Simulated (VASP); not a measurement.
# CsK3 (Pm-3m) in VASP: a series of runs

Runs on CsK3. Level: r2SCAN. Tasks: single point.

All numbers are computed with VASP 6.6.1; they aren't measurements. Logs are shortened: lines on timing, memory, paths and dates and some standing lists are left out, and cuts for length are marked.

### Step 1. The cell of the first run

The structure is cubic, space group Pm-3m (No. 221). Conventional cell: a = 7.034 Å, b = 7.034 Å, c = 7.034 Å, α = 90.00°, β = 90.00°, γ = 90.00°.

### Step 2. Single point, r2SCAN

Contents of POSCAR:

```
CsK3
1.0
    7.0342940000      0.0000000000      0.0000000000
    0.0000000000      7.0342940000      0.0000000000
    0.0000000000      0.0000000000      7.0342940000
K Cs
3 1
Direct
    0.0000000000      0.5000000000      0.5000000000
    0.5000000000      0.0000000000      0.5000000000
    0.5000000000      0.5000000000      0.0000000000
    0.0000000000      0.0000000000      0.0000000000
```

Contents of INCAR.step1:

```
SYSTEM = CsK3
PREC = Accurate
ENCUT = 520
ISMEAR = 0
SIGMA = 0.3
LREAL = .FALSE.
LASPH = .TRUE.
NELM = 100
NBANDS = 26
GGA = PE
ALGO = Normal
EDIFF = 1E-4
LWAVE = .TRUE.
LCHARG = .FALSE.
```

Contents of INCAR.step2:

```
SYSTEM = CsK3
PREC = Accurate
ENCUT = 520
EDIFF = 1E-6
ISMEAR = 0
SIGMA = 0.3
LREAL = .FALSE.
LASPH = .TRUE.
NELM = 100
ALGO = Normal
ISIF = 2
LWAVE = .FALSE.
LCHARG = .FALSE.
METAGGA = R2SCAN
LMIXTAU = .TRUE.
NBANDS = 26
ISTART = 1
```

Contents of KPOINTS:

```
Automatic mesh
0
G
  3 3 3
  0 0 0
```

Potentials or basis: VASP PAW PBE potentials, release 64 (K_sv, Cs_sv).

The run is started by

```sh
$ cat potpaw_PBE.64/K_sv/POTCAR potpaw_PBE.64/Cs_sv/POTCAR > POTCAR
$ cp INCAR.step1 INCAR
$ mpirun -np 1 vasp_std > vasp.out
$ cp INCAR.step2 INCAR
$ mpirun -np 1 vasp_std > vasp.out
```

OUTCAR:

```text
SYSTEM = CsK3
   PREC = Accurate
   ENCUT = 520
   EDIFF = 1E-6
   ISMEAR = 0
   LREAL = .FALSE.
   LASPH = .TRUE.
   NELM = 100
   ISIF = 2
   METAGGA = R2SCAN
   ISTART = 1

 ion  position               nearest neighbor table
   1  0.000  0.500  0.500-
   2  0.500  0.000  0.500-
   3  0.500  0.500  0.000-
   4  0.000  0.000  0.000-

  LATTYP: Found a simple cubic cell.
 ALAT       =     7.0342940000

  Lattice vectors:

 A1 = (   7.0342940000,   0.0000000000,   0.0000000000)
 A2 = (   0.0000000000,   7.0342940000,   0.0000000000)
 A3 = (   0.0000000000,   0.0000000000,   7.0342940000)

Analysis of symmetry for initial positions (statically):
=====================================================================
 Subroutine PRICEL returns:
 Original cell was already a primitive cell.

 Routine SETGRP: Setting up the symmetry group for a
 simple cubic supercell.

 Subroutine GETGRP returns: Found 48 space group operations
 (whereof 48 operations were pure point group operations)
 out of a pool of 48 trial point group operations.

The static configuration has the point symmetry O_h .

Analysis of symmetry for dynamics (positions and initial velocities):
=====================================================================
 Subroutine PRICEL returns:
 Original cell was already a primitive cell.

 Routine SETGRP: Setting up the symmetry group for a
 simple cubic supercell.

 Subroutine GETGRP returns: Found 48 space group operations
 (whereof 48 operations were pure point group operations)
 out of a pool of 48 trial point group operations.

The dynamic configuration has the point symmetry O_h .

 Subroutine INISYM returns: Found 48 space group operations
 (whereof 48 operations are pure point group operations),
 and found     1 'primitive' translations

----------------------------------------------------------------------------------------

                                     Primitive cell

  volume of cell :     348.0660

  direct lattice vectors                    reciprocal lattice vectors
     7.034294000  0.000000000  0.000000000     0.142160677  0.000000000  0.000000000
     0.000000000  7.034294000  0.000000000     0.000000000  0.142160677  0.000000000
     0.000000000  0.000000000  7.034294000     0.000000000  0.000000000  0.142160677

  length of vectors
     7.034294000  7.034294000  7.034294000     0.142160677  0.142160677  0.142160677

  position of ions in fractional coordinates (direct lattice)
     0.000000000  0.500000000  0.500000000
     0.500000000  0.000000000  0.500000000
     0.500000000  0.500000000  0.000000000
     0.000000000  0.000000000  0.000000000

  ion indices of the primitive-cell ions
   primitive index   ion index
                 1           1
                 2           2
                 3           3
                 4           4

----------------------------------------------------------------------------------------

 KPOINTS: Automatic mesh

Automatic generation of k-mesh.
 Grid dimensions read from file:
 generate k-points for:    3    3    3

 Generating k-lattice:

  Cartesian coordinates                     Fractional coordinates (reciprocal lattice)
     0.047386892  0.000000000  0.000000000     0.333333333  0.000000000  0.000000000
     0.000000000  0.047386892  0.000000000     0.000000000  0.333333333  0.000000000
     0.000000000  0.000000000  0.047386892     0.000000000  0.000000000  0.333333333

  Length of vectors
     0.047386892  0.047386892  0.047386892

  Shift w.r.t. Gamma in fractional coordinates (k-lattice)
     0.000000000  0.000000000  0.000000000

 Subroutine IBZKPT returns following result:
 ===========================================

 Found      4 irreducible k-points:

 Following reciprocal coordinates:
            Coordinates               Weight
  0.000000  0.000000  0.000000      1.000000
  0.333333  0.000000  0.000000      6.000000
  0.333333  0.333333  0.000000     12.000000
  0.333333  0.333333  0.333333      8.000000
   k-points           NKPTS =      4   k-points in BZ     NKDIM =      4   number of bands    NBANDS=     26
   number of dos      NEDOS =    301   number of ions     NIONS =      4
   total plane-waves  NPLWV = 157464
   dimension x,y,z NGX =    54 NGY =   54 NGZ =   54
   dimension x,y,z NGXF=   108 NGYF=  108 NGZF=  108
   ions per type =               3   1
   NGX,Y,Z   is equivalent  to a cutoff of  12.76, 12.76, 12.76 a.u.
   NGXF,Y,Z  is equivalent  to a cutoff of  25.52, 25.52, 25.52 a.u.
 SYSTEM =  CsK3
   PREC   = accura    normal or accurate (medium, high low for compatibility)
   ISTART =      1    job   : 0-new  1-cont  2-samecut
   ICHARG =      0    charge: 1-file 2-atom 10-const
   ISPIN  =      1    spin polarized calculation?
   LNONCOLLINEAR =      F non collinear calculations
   LSORBIT =      F    spin-orbit coupling
   LASPH  =      T    aspherical Exc in radial PAW
   ENCUT  =  520.0 eV  38.22 Ry    6.18 a.u.  13.08 13.08 13.08*2*pi/ulx,y,z
   NELM   =    100;   NELMIN=  2; NELMDL=  0     # of ELM steps
   EDIFF  = 0.1E-05   stopping-criterion for ELM
   LREAL  =      F    real-space projection
   EDIFFG = 0.1E-04   stopping-criterion for IOM
   NSW    =      0    number of steps for IOM
   IBRION =     -1    ionic relax: 0-MD 1-quasi-New 2-CG
   NFREE  =      0    steps in history (QN), initial steepest desc. (CG)
   ISIF   =      2    stress and relaxation
   ISYM   =      2    0-nonsym 1-usesym 2-fastsym
   POTIM  = 0.5000    time-step for ionic-motion
   TEBEG  =    0.0;   TEEND  =   0.0 temperature during run
   PSTRESS=    0.0 pullay stress
   NELECT =      36.0000    total number of electrons
   NUPDOWN=      -1.0000    fix difference up-down
   EMIN   =  10.00;   EMAX   =-10.00  energy-range for DOS
   EFERMI =   0.00;   METHOD = LEGACY
   ISMEAR =     0;   SIGMA  =   0.30  broadening in eV -4-tet -1-fermi 0-gaus
   EFERMI_NEDOS =   21; number of points for ismear=-14 and -15
   IALGO  =     38    algorithm
   IMIX   =      4    mixing-type and parameters
     AMIX     =   0.40;   BMIX     =  1.00
     AMIX_MAG =   1.60;   BMIX_MAG =  1.00
  volume/ion in A,a.u.               =      87.02       587.22
  Fermi-wavevector in a.u.,A,eV,Ry     =   0.768461  1.452181  8.034679  0.590532
  Thomas-Fermi vector in A             =   1.869239
   LORBIT       =      0    0 simple, 1 ext, 2 COOP (PROOUT), +10 PAW based schemes
   METAGGA = R2SCAN    functional components
   LHFCALC =     F    Hartree Fock is set to
   AEXX    =    0.0000 exact exchange contribution
   IVDW    =     0    specifies the selected vdW correction
   LEPSILON=     F    determine dielectric tensor
   LRPA    =     F    only Hartree local field effects (RPA)
 non-spin polarized calculation
 Gauss-broadening in eV      SIGMA  =   0.30
  energy-cutoff  :      520.00
  volume of cell :      348.07
 maximum number of plane-waves:      9435
 NGX is ok and might be reduce to    54
   NGX = 27   NGY = 27   NGZ = 27

 number of electron      35.9999996 magnetization

 Free energy of the ion-electron system (eV)
  ---------------------------------------------------
  ext. energy  EPLUGINS =         0.00000000
  ---------------------------------------------------
  free energy    TOTEN  =       -43.00107791 eV

  energy without entropy =      -42.77534312  energy(sigma->0) =      -42.88821051

 E-fermi :   0.0117     XC(G=0):  -5.7281

 val. band max:       -0.0752020028   @ k =   0.3333   0.3333   0.0000
 cond. band min:       0.1864213301   @ k =   0.3333   0.3333   0.3333
 fundamental gap:      0.2616233328
 Fermi energy:         0.0116983923

 k-point     1 :       0.0000    0.0000    0.0000
  band No.  band energies     occupation
      1     -33.7298      2.00000
      2     -33.7280      2.00000
      3     -33.7280      2.00000
      4     -24.5493      2.00000
      5     -16.4435      2.00000
      6     -16.4435      2.00000
      7     -16.4435      2.00000
      8     -16.4339      2.00000
      9     -16.4339      2.00000
     10     -16.4339      2.00000
     11     -16.4091      2.00000
     12     -16.4091      2.00000
     13     -16.4091      2.00000
     14     -10.9892      2.00000
     15     -10.9892      2.00000
     16     -10.9892      2.00000
     17      -2.0347      2.00000
     18       0.6151      0.00445
     19       0.6151      0.00445
     20       1.2571      0.00000
     21       1.4223      0.00000
     22       1.4223      0.00000
     23       1.4223      0.00000
     24       2.0895      0.00000
     25       2.0895      0.00000
     26       2.0895      0.00000

 k-point     2 :       0.3333    0.0000    0.0000
  band No.  band energies     occupation
      1     -33.7294      2.00000
      2     -33.7284      2.00000
      3     -33.7280      2.00000
      4     -24.5492      2.00000
      5     -16.4406      2.00000
      6     -16.4406      2.00000
      7     -16.4397      2.00000
      8     -16.4350      2.00000
      9     -16.4350      2.00000
     10     -16.4341      2.00000
     11     -16.4133      2.00000
     12     -16.4107      2.00000
     13     -16.4107      2.00000
     14     -10.9943      2.00000
     15     -10.9892      2.00000
     16     -10.9892      2.00000
     17      -1.6071      2.00000
     18      -0.4568      1.97279
     19       0.8762      0.00005
     20       1.3865      0.00000
     21       1.3891      0.00000
     22       1.3891      0.00000
     23       2.0140      0.00000
     24       2.0140      0.00000
     25       2.3550      0.00000
     26       2.7104      0.00000

 k-point     3 :       0.3333    0.3333    0.0000
  band No.  band energies     occupation
      1     -33.7291      2.00000
      2     -33.7285      2.00000
      3     -33.7283      2.00000
      4     -24.5492      2.00000
      5     -16.4448      2.00000
      6     -16.4381      2.00000
      7     -16.4371      2.00000
      8     -16.4370      2.00000
      9     -16.4354      2.00000
     10     -16.4278      2.00000
     11     -16.4215      2.00000
     12     -16.4129      2.00000
     13     -16.4059      2.00000
     14     -10.9939      2.00000
     15     -10.9935      2.00000
     16     -10.9892      2.00000
     17      -1.2026      2.00000
     18      -0.1355      1.51216
     19      -0.0752      1.31794
     20       0.7797      0.00029
     21       1.5388      0.00000
     22       1.7414      0.00000
     23       1.8294      0.00000
     24       2.4228      0.00000
     25       2.4674      0.00000
     26       2.5200      0.00000

 k-point     4 :       0.3333    0.3333    0.3333
  band No.  band energies     occupation
      1     -33.7289      2.00000
      2     -33.7285      2.00000
      3     -33.7285      2.00000
      4     -24.5492      2.00000
      5     -16.4455      2.00000
      6     -16.4443      2.00000
      7     -16.4443      2.00000
      8     -16.4304      2.00000
      9     -16.4284      2.00000
     10     -16.4284      2.00000
     11     -16.4273      2.00000
     12     -16.4063      2.00000
     13     -16.4063      2.00000
     14     -10.9934      2.00000
     15     -10.9929      2.00000
     16     -10.9929      2.00000
     17      -0.8260      1.99992
     18       0.1864      0.41014
     19       0.1864      0.41014
     20       0.2815      0.20346
     21       1.0081      0.00000
     22       1.0081      0.00000
     23       1.3668      0.00000
     24       1.9823      0.00000
     25       3.0013      0.00000
     26       3.0013      0.00000

------------------------ aborting loop because EDIFF is reached ----------------------------------------

  FORCE on cell =-STRESS in cart. coord.  units (eV):
  Direction    XX          YY          ZZ          XY          YZ          ZX
  --------------------------------------------------------------------------------------
  -------------------------------------------------------------------------------------
  Total        0.0858529      0.0858529      0.0858529     -0.0000000      0.0000000      0.0000000
  in kB        0.3951883      0.3951883      0.3951883     -0.0000000      0.0000000      0.0000000
  external PRESSURE =       0.3951883 kB  Pullay stress =       0.0000000 kB

 VOLUME and BASIS-vectors are now :
 -----------------------------------------------------------------------------
  energy-cutoff  :      520.00
  volume of cell :      348.07
      direct lattice vectors                 reciprocal lattice vectors
     7.034294000  0.000000000  0.000000000     0.142160677  0.000000000  0.000000000
     0.000000000  7.034294000  0.000000000     0.000000000  0.142160677  0.000000000
     0.000000000  0.000000000  7.034294000     0.000000000  0.000000000  0.142160677

 POSITION                                       TOTAL-FORCE (eV/Angst)
 -----------------------------------------------------------------------------------
      0.00000      3.51715      3.51715         0.000000      0.000000      0.000000
      3.51715      0.00000      3.51715         0.000000      0.000000      0.000000
      3.51715      3.51715      0.00000         0.000000      0.000000      0.000000
      0.00000      0.00000      0.00000         0.000000      0.000000      0.000000
 -----------------------------------------------------------------------------------
    total drift:                                0.000000      0.000000      0.000000

  FREE ENERGIE OF THE ION-ELECTRON SYSTEM (eV)
  ---------------------------------------------------
  free  energy   TOTEN  =       -43.0010779054 eV

  energy  without entropy=      -42.7753431239  energy(sigma->0) =      -42.88821051
```

Run time: 4.6 min. Hardware: 1 thread of AMD EPYC 7R13 (Zen 3), shared host; peak memory 0.38 GiB.

What came out:

* Free energy: -43.0011 eV
* Pressure: 0.0 GPa
* Band gap on the k mesh: zero (band 18 reaches 0.62 eV, above the bottom of band 19 at -0.08 eV)

Caveat: the PAW data sets were made with another functional, which shifts forces and pressure a little; spin-orbit coupling is left out, which moves the levels of the heavy elements.

(Part 1 of 2 ends here.)
